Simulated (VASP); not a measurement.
Mg8HBr15 (a cell with a defect), 24 atoms in the cell. The cell holds a defect, 24 atoms: a = 7.620 Å, b = 7.620 Å, c = 12.520 Å, α = 90.00°, β = 90.00°, γ = 120.00°. 

- Program: VASP 6.6.1
- Task: single point
- Functional: PBE
- Potentials or basis: VASP PAW PBE potentials, release 64 (Mg, H, Br)
- Cutoff: 520 eV
- k mesh: 3 × 3 × 2
- Occupations: fermi-dirac, width 0.01 eV
- Spin: no spin polarisation
- Dipole correction: no
- Further INCAR settings: LREAL = Auto; ALGO = Fast; EDIFF = 1e-06; NBANDS = 79

Potentials or basis: VASP PAW PBE potentials, release 64 (Mg, H, Br).

Command:

```sh
$ cat potpaw_PBE.64/Mg/POTCAR potpaw_PBE.64/H/POTCAR potpaw_PBE.64/Br/POTCAR > POTCAR
$ mpirun -np 1 vasp_std > vasp.out
```

Hardware: 1 thread of AMD EPYC 7R43 64-Core Processor (Zen 3), on a shared host.

**Question.** How long does it take, and how much memory?

**Answer.** It took 13 min on 1 thread of AMD EPYC 7R43 64-Core Processor (Zen 3), with other jobs on the host, peak memory 0.71 GiB. Counts: scf iterations 15, k points 6.
